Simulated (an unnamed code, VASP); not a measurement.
# SnSe in two plane-wave programs, part 2 of 2

Aim: how closely do two programs agree when they are given the same cell, functional and k mesh? The cell is taken from a series of runs on this material, whose earlier steps may have relaxed, scaled, displaced or heated it; both programs get it as it stands.

VASP 6.6.1 and the unnamed code.

So far: Set-up; VASP: zone-centre phonons, LDA.

In doubt: the program warns that the response may not be converged on this k-mesh, which bears on the force constants and all frequencies.

## 3. The unnamed code: zone-centre phonons, LDA

Level of this step: the unnamed code beside VASP: Kohn-Sham DFT, plane waves, LDA (unnamed code).

Unnamed-code runs on norm-conserving files, of PseudoDojo where its log says so.

The same cell, functional (in two slightly different forms) and mesh now go to the unnamed code.

Input file input.yaml:

```yaml
crystal:
  lattice:
    - [-2.9465084462, 0.0, 2.9465084462]
    - [0.0, 2.9465084462, 2.9465084462]
    - [-2.9465084462, 2.9465084462, 0.0]
  atoms:
    - { symbol: Sn, position: [0.0, 0.0, 0.0] }
    - { symbol: Se, position: [0.5, 0.5, 0.5] }
kpoints:
  mp_grid: { grid: [8, 8, 8] }
hamiltonian:
  xc: lda
  pseudopotentials: { kind: nc, accuracy: standard }
scf:
  occupations: { method: fixed }
output:
  eigenvalues: true
basis:
  ecutwfc: 1061.244
phonons:
  method: dfpt
  dielectric: true
  rigid_motions: translations
```

Command:

```console
dft run input.yaml --threads 4 --pin off --max-ram 16384MiB --backend cpu --events-out ev --progress --plain --runs-dir out
```

The program printed:

```text
Warning: basis.ecutwfc = 1061.244 eV is below the records' recommended 1170.089609 eV, and the density's cutoff is lower with it unless basis.ecutrho_ratio is high enough to keep the records' density cutoff: compare with a run at a higher cutoff
Engine: dft, aarch64-unknown-linux-gnu
Pseudopotentials: kind: nc
Pseudopotential: Sn, nc, valence charge 14, recommended cutoff 979.609905 eV (normal), Sn.nc.paw (PseudoDojo's, or run here from an input of PseudoDojo's; its table is named by hamiltonian.pseudopotentials.accuracy)
Pseudopotential: Se, nc, valence charge 16, recommended cutoff 1170.089609 eV (normal), Se.nc.paw (PseudoDojo's, or run here from an input of PseudoDojo's; its table is named by hamiltonian.pseudopotentials.accuracy)
Functional definition: SPW92
  exchange = slater_x
  correlation = pw_c
Crystal: 2 atoms, lattice volume = 51.163 Å³
Basis set: ecut = 1061.244 eV, 4015 PW (Γ), exchange–correlation on 90×90×90 points (8 copies of the dense FFT grid, shifted against one another)
Bands: 19, of which v1, the nominal top of the filled ones, is band 15 counted from 1 (14 counted from 0)
Symmetry: 48 space group operations
k-points: 59 of 512 (irreducible under 8 space group operations, time reversal used)
Non-local potential: Sn, projectors of the file, l = 0: 2, l = 1: 2, l = 2: 2
Non-local potential: Se, projectors of the file, l = 0: 2, l = 1: 2, l = 2: 2
Initial density: superposition of atomic densities (chi_scale 0.1, normalization cell, long waves kept (reshape's long-wave potential 0.00 eV rms))
Initial wavefunctions: pseudopotential atomic-orbital guess
Functional: x = slater, c = lda
SCF iter   1: F=—  HF=-5436.874864 eV  |F-HF|=—  |Δ(HF+E_count)|=         —  Δρ=3.26e-2  dr2=6.21e-1  ethr=3.10e-3  ⟨swp⟩=4.9  Hψ=4588  notcnv=0  defer=99
preconditioner: auto → none  [insulator: Δε(μ)=0.691 eV  Ē_g=17.967 eV  n_scr=14 (ndim 8)  ℏωp=23.2 eV  f_vac=0.000  ε∞_Penn≈2.7]
SCF iter   2: F=—  HF=-5436.652111 eV  |F-HF|=—  |Δ(HF+E_count)|=   2.23e-1  Δρ=1.11e-2  dr2=9.16e-2  ethr=2.07e-3  ⟨swp⟩=4.0  Hψ=2754  notcnv=0  defer=101
SCF iter   3: F=—  HF=-5436.627812 eV  |F-HF|=—  |Δ(HF+E_count)|=   2.43e-2  Δρ=5.26e-3  dr2=9.16e-3  ethr=3.05e-4  ⟨swp⟩=2.9  Hψ=1555  notcnv=0  defer=108
SCF iter   4: F=—  HF=-5436.625114 eV  |F-HF|=—  |Δ(HF+E_count)|=   2.70e-3  Δρ=1.00e-3  dr2=3.00e-4  ethr=3.05e-5  ⟨swp⟩=2.0  Hψ=1569  notcnv=0  defer=107
SCF iter   5: F=—  HF=-5436.625073 eV  |F-HF|=—  |Δ(HF+E_count)|=   4.17e-5  Δρ=1.52e-4  dr2=4.10e-6  ethr=1.00e-6  ⟨swp⟩=3.0  Hψ=2112  notcnv=0  defer=107
SCF iter   6: F=—  HF=-5436.625082 eV  |F-HF|=—  |Δ(HF+E_count)|=   9.52e-6  Δρ=1.50e-5  dr2=3.65e-8  ethr=1.37e-8  ⟨swp⟩=2.7  Hψ=2025  notcnv=0  defer=107
SCF iter   7: F=—  HF=-5436.624943 eV  |F-HF|=—  |Δ(HF+E_count)|=   1.39e-4  Δρ=2.68e-6  dr2=1.27e-9  ethr=1.22e-10  ⟨swp⟩=2.4  Hψ=1942  notcnv=0  defer=99
SCF iter   8: F=-5436.624943 eV  HF=-5436.624943 eV  |F-HF|=9.09e-13  |Δ(HF+E_count)|=  1.08e-10  Δρ=9.94e-8  dr2=2.60e-12  ethr=1.00e-12  ⟨swp⟩=11.0  Hψ=7774  notcnv=0
SCF 1 converged in 8 iterations: F = -5436.624943 eV  dr2 = 2.60e-12
NSCF: frozen V_eff on 59 k-points
NSCF: frozen V_eff on 21 k-points
DFPT response loops at Γ: preconditioner auto → none (the input reference at scf.mixing.eps_inf says where Resta's filter doesn't serve); β = 0.50; Broyden in place of MSR1
── the response to a field inside a basis, on 18×18×18 k-points: an SCF that follows is theirs, and a resumed run solves both again ──
Bands: 16, of which v1, the nominal top of the filled ones, is band 15 counted from 1 (14 counted from 0)
k-points: 570 of 5832 (irreducible under 12 space group operations)
Initial density: handed on by an earlier stage of this run
Initial wavefunctions: pseudopotential atomic-orbital guess (no wavefunctions were taken with the density)
Eigensolver: Dense (570 Hₖ)
SCF iter   1: F=—  HF=-5436.606474 eV  |F-HF|=—  |Δ(HF+E_count)|=         —  Δρ=3.62e-4  dr2=7.77e-5  ethr=1.00e-1
preconditioner: auto → none  [insulator: Δε(μ)=0.152 eV  Ē_g=15.501 eV  n_scr=14 (ndim 8)  ℏωp=23.2 eV  f_vac=0.008  ε∞_Penn≈3.2]
SCF iter   2: F=—  HF=-5436.606454 eV  |F-HF|=—  |Δ(HF+E_count)|=   2.01e-5  Δρ=1.51e-4  dr2=7.42e-6  ethr=2.59e-7
SCF iter   3: F=—  HF=-5436.606452 eV  |F-HF|=—  |Δ(HF+E_count)|=   2.10e-6  Δρ=8.14e-5  dr2=9.63e-7  ethr=2.47e-8
SCF iter   4: F=-5436.606452 eV  HF=-5436.606452 eV  |F-HF|=9.45e-9  |Δ(HF+E_count)|=   6.92e-8  Δρ=1.85e-5  dr2=5.48e-8  ethr=3.21e-9
SCF 1 converged in 4 iterations: F = -5436.606452 eV  dr2 = 5.48e-8
DFPT response loops at Γ: preconditioner auto → Resta (q_TF=auto, 2.496 Å⁻¹)  ε∞=19.8 (no band partly filled); β = 1.00, the filter's whole step (`scf.mixing.beta` (0.50) is not read by the response loops at its default; to damp them type it under 1.00, their step now; it binds the ground state too); Broyden in place of MSR1
WARN: field response: inside a basis, on 18×18×18 points, no mesh in reach settles it: take ε∞, Z* and everything formed from them with what they may err, as stated (eps_inf_uncertainty, zstar_uncertainty_e), and compare with field_mesh: kpoints on a denser kpoints.mp_grid
WARN: field response: ε∞ stands inside a basis, on 18×18×18 points; the force constants stand on the 8×8×8 k-mesh, whose period is 3.78 times the interband length at k = (0.0000, 0.0000, -0.5000), direct gap 0.889 eV, under 14: take them and everything formed from them as unconverged, and compare with a denser kpoints.mp_grid
SCF converged after 8 iterations
Free energy (F): -5436.624943 eV
Harris-Foulkes:  -5436.624943 eV  (|F-HF|=9.09e-13)
Internal energy: -5436.624943 eV  (E = F + TS)
E sigma→0 (E₀):  -5436.624943 eV
Fermi energy:    9.981499 eV
--- Per-component energies (eV) ---
  E_band       = -449.368070
  E_kinetic    = 3405.406564
  E_local      = -3904.968757  (includes V_loc(G=0)·N_el)
  E_nonlocal   = -1990.469455
  E_hartree    = 1421.695731
  E_xc         = -1239.914549
  E_vxc        = -802.727801  (∫ρ·V_xc dr)
  E_ewald      = -3128.374477
  E_smearing   = -0.000000  (= −TS)
  E_closure    = -0.000000  (closes the sum)
  Σ components = -5436.624943   (vs F -5436.624943, Δ=0.00e0)
--- Band table (eV; the first three rows and the last of 59) ---
  k-point 0: bands = [... 11 lower, 5.0994, 7.7831, 7.7831, 7.7831, 14.5852, 14.5852, 14.5852, 15.9428]
  k-point 1: bands = [... 11 lower, 4.4044, 7.8037, 7.8037, 8.3283, 13.6455, 13.7826, 13.7826, 15.9298]
  k-point 2: bands = [... 11 lower, 3.1665, 7.8753, 7.8753, 9.1374, 12.3201, 12.5487, 12.5487, 16.2464]
  k-point 58: bands = [... 11 lower, 3.9594, 4.2055, 6.1993, 6.1993, 12.9183, 15.7386, 15.7386, 16.4148]
--- Phonons (Γ-DFPT): 2 representative perturbations + reference, on 59 of 512 k-points (Σ response iterations 7) ---
  k mesh reduced under 8 symmetry operations, with k and −k counted as one. Each operation leaves every solved perturbation unchanged. A smaller set is not considered because the run solves the response to a homogeneous field
  ASR residual: 7.145e-5 → 0.000e0 eV/Å²; symmetrization residual: 7.849e-6 eV/Å²
  ASR residual per site (eV/Å²): 7.14e-5 1.81e-5
  Γ frequencies (cm⁻¹): 0.00 0.00 0.00 51.06 51.06 51.06
  ε∞ (high-frequency dielectric tensor):
      147.705127    -0.000000    -0.000000
       -0.000000   147.705127    -0.000000
       -0.000000    -0.000000   147.705127
  ε⁰ (static dielectric tensor: ions relaxed, cell fixed):
      460.935600     0.000000    -0.000000
        0.000000   460.935600    -0.000000
       -0.000000    -0.000000   460.935600
  ε⁰ − ε∞ (ionic part):
      313.230474     0.000000     0.000000
        0.000000   313.230474    -0.000000
        0.000000    -0.000000   313.230474
  softest optical mode at Γ: 51.06 cm⁻¹; the repairs (sum rule, projections) moved no ω² at Γ by more than (0.57 cm⁻¹)²
  Born effective charges Z* (e; rows j = field, columns β = displacement):
    site 0:
         6.34544    0.00000   -0.00000
        -0.00000    6.34544   -0.00000
         0.00000    0.00000    6.34544
    site 1:
        -6.34544   -0.00000    0.00000
         0.00000   -6.34544    0.00000
        -0.00000   -0.00000   -6.34544
  Z* charge neutrality: 4.046e-3 e pre-enforcement
  solved inside a basis spanned on kpoints, on 18×18×18 k-points, which do not settle them: ε∞ is read to err by 7.6e3, Z* by 3.3e2 e (field_mesh: kpoints solves on kpoints); Z* is corrected for what the basis lacks
  optical modes at Γ without the LO–TO term, one row a degenerate level:
      ω (cm⁻¹)  modes    IR ((D/Å)²/amu)
         51.06      3            58.7647
  optical modes at Γ + LO–TO along q̂ = [1.0000, 0.0000, 0.0000]:
      ω (cm⁻¹)  modes    IR ((D/Å)²/amu)
         51.06      2            39.1765
         90.20      1            19.5882
  optical modes at Γ + LO–TO along q̂ = [0.0000, 1.0000, 0.0000]:
      ω (cm⁻¹)  modes    IR ((D/Å)²/amu)
         51.06      2            39.1765
         90.20      1            19.5882
  optical modes at Γ + LO–TO along q̂ = [0.0000, 0.0000, 1.0000]:
      ω (cm⁻¹)  modes    IR ((D/Å)²/amu)
         51.06      2            39.1765
         90.20      1            19.5882
```

The job ended after 73 s (4 threads of Arm Neoverse V2, shared host; peak memory 2.6 GiB).

The column dr2 measures how far the density is from self-consistency, as an energy; F and HF (Harris–Foulkes) agree once it is small.

## 4. Comparison

Known differences besides the potentials themselves: the two LDA forms differ slightly; fixed occupations in the unnamed code, narrow Gaussian smearing in VASP; VASP's response is taken on the typed mesh, the unnamed code refines its own for the field response alone; the data sets hold 30 valence electrons in the unnamed code (on norm-conserving files, of PseudoDojo where its log says so) and 20 in VASP; the cutoff is 1061.24 eV in the unnamed code and 500 eV in VASP; VASP's log shows a relativistic correction to its local exchange, the unnamed code's none; the unnamed code's log warns that its cutoff lies below the recommended one. Total energies have different zeros and are not compared.

The two programs side by side:

```
                  quantity  unnamed  VASP  difference
optical mode 1 to 3 (cm⁻¹)    51.1  51.3     -0.50 %
```

Not compared: the dielectric constant (VASP's run gives none, or none that is converged on this mesh at a gap this small). Modes are paired by rising frequency, not by their patterns, so a pair may set unlike modes beside each other; they are those without the splitting of longitudinal modes.

## 5. Outcome

```json
{
  "r.m.s. difference of the optical zone-centre modes, each program's sorted by frequency (zone-centre phonons, LDA)": "0.26 cm⁻¹",
  "difference in optical mode 1 to 3 (zone-centre phonons, LDA)": "-0.5 %"
}
```

What this shows: The r.m.s. difference of the optical zone-centre modes, each program's sorted by frequency is 0.26 cm⁻¹ (zone-centre phonons, LDA). The data sets hold unlike numbers of valence electrons (30 in the unnamed code and 20 in VASP), so part of the differences may come from the potentials. Among the rows given in per cent, the largest difference of the zone-centre phonons, LDA pair is in optical mode 1 to 3, -0.5 %. Such differences can come from data sets, numerical settings and the points named under the comparisons, not from the functional's error against experiment.

[Lines on the potential files, build, host, timing and source positions are cut from VASP's logs without a mark.]

[Logs are printed without paths, hosts, clocks, repeated set-up lines and the standing remarks that a program may print on its own settings, such as how far it seeks lower states.]

[Hosts, paths, dates, database ids (printed as entryN), source tags and the programs' standing remarks are cut or masked in the printed files.]

[VASP runs that did not converge can be left out without a line of their own.]
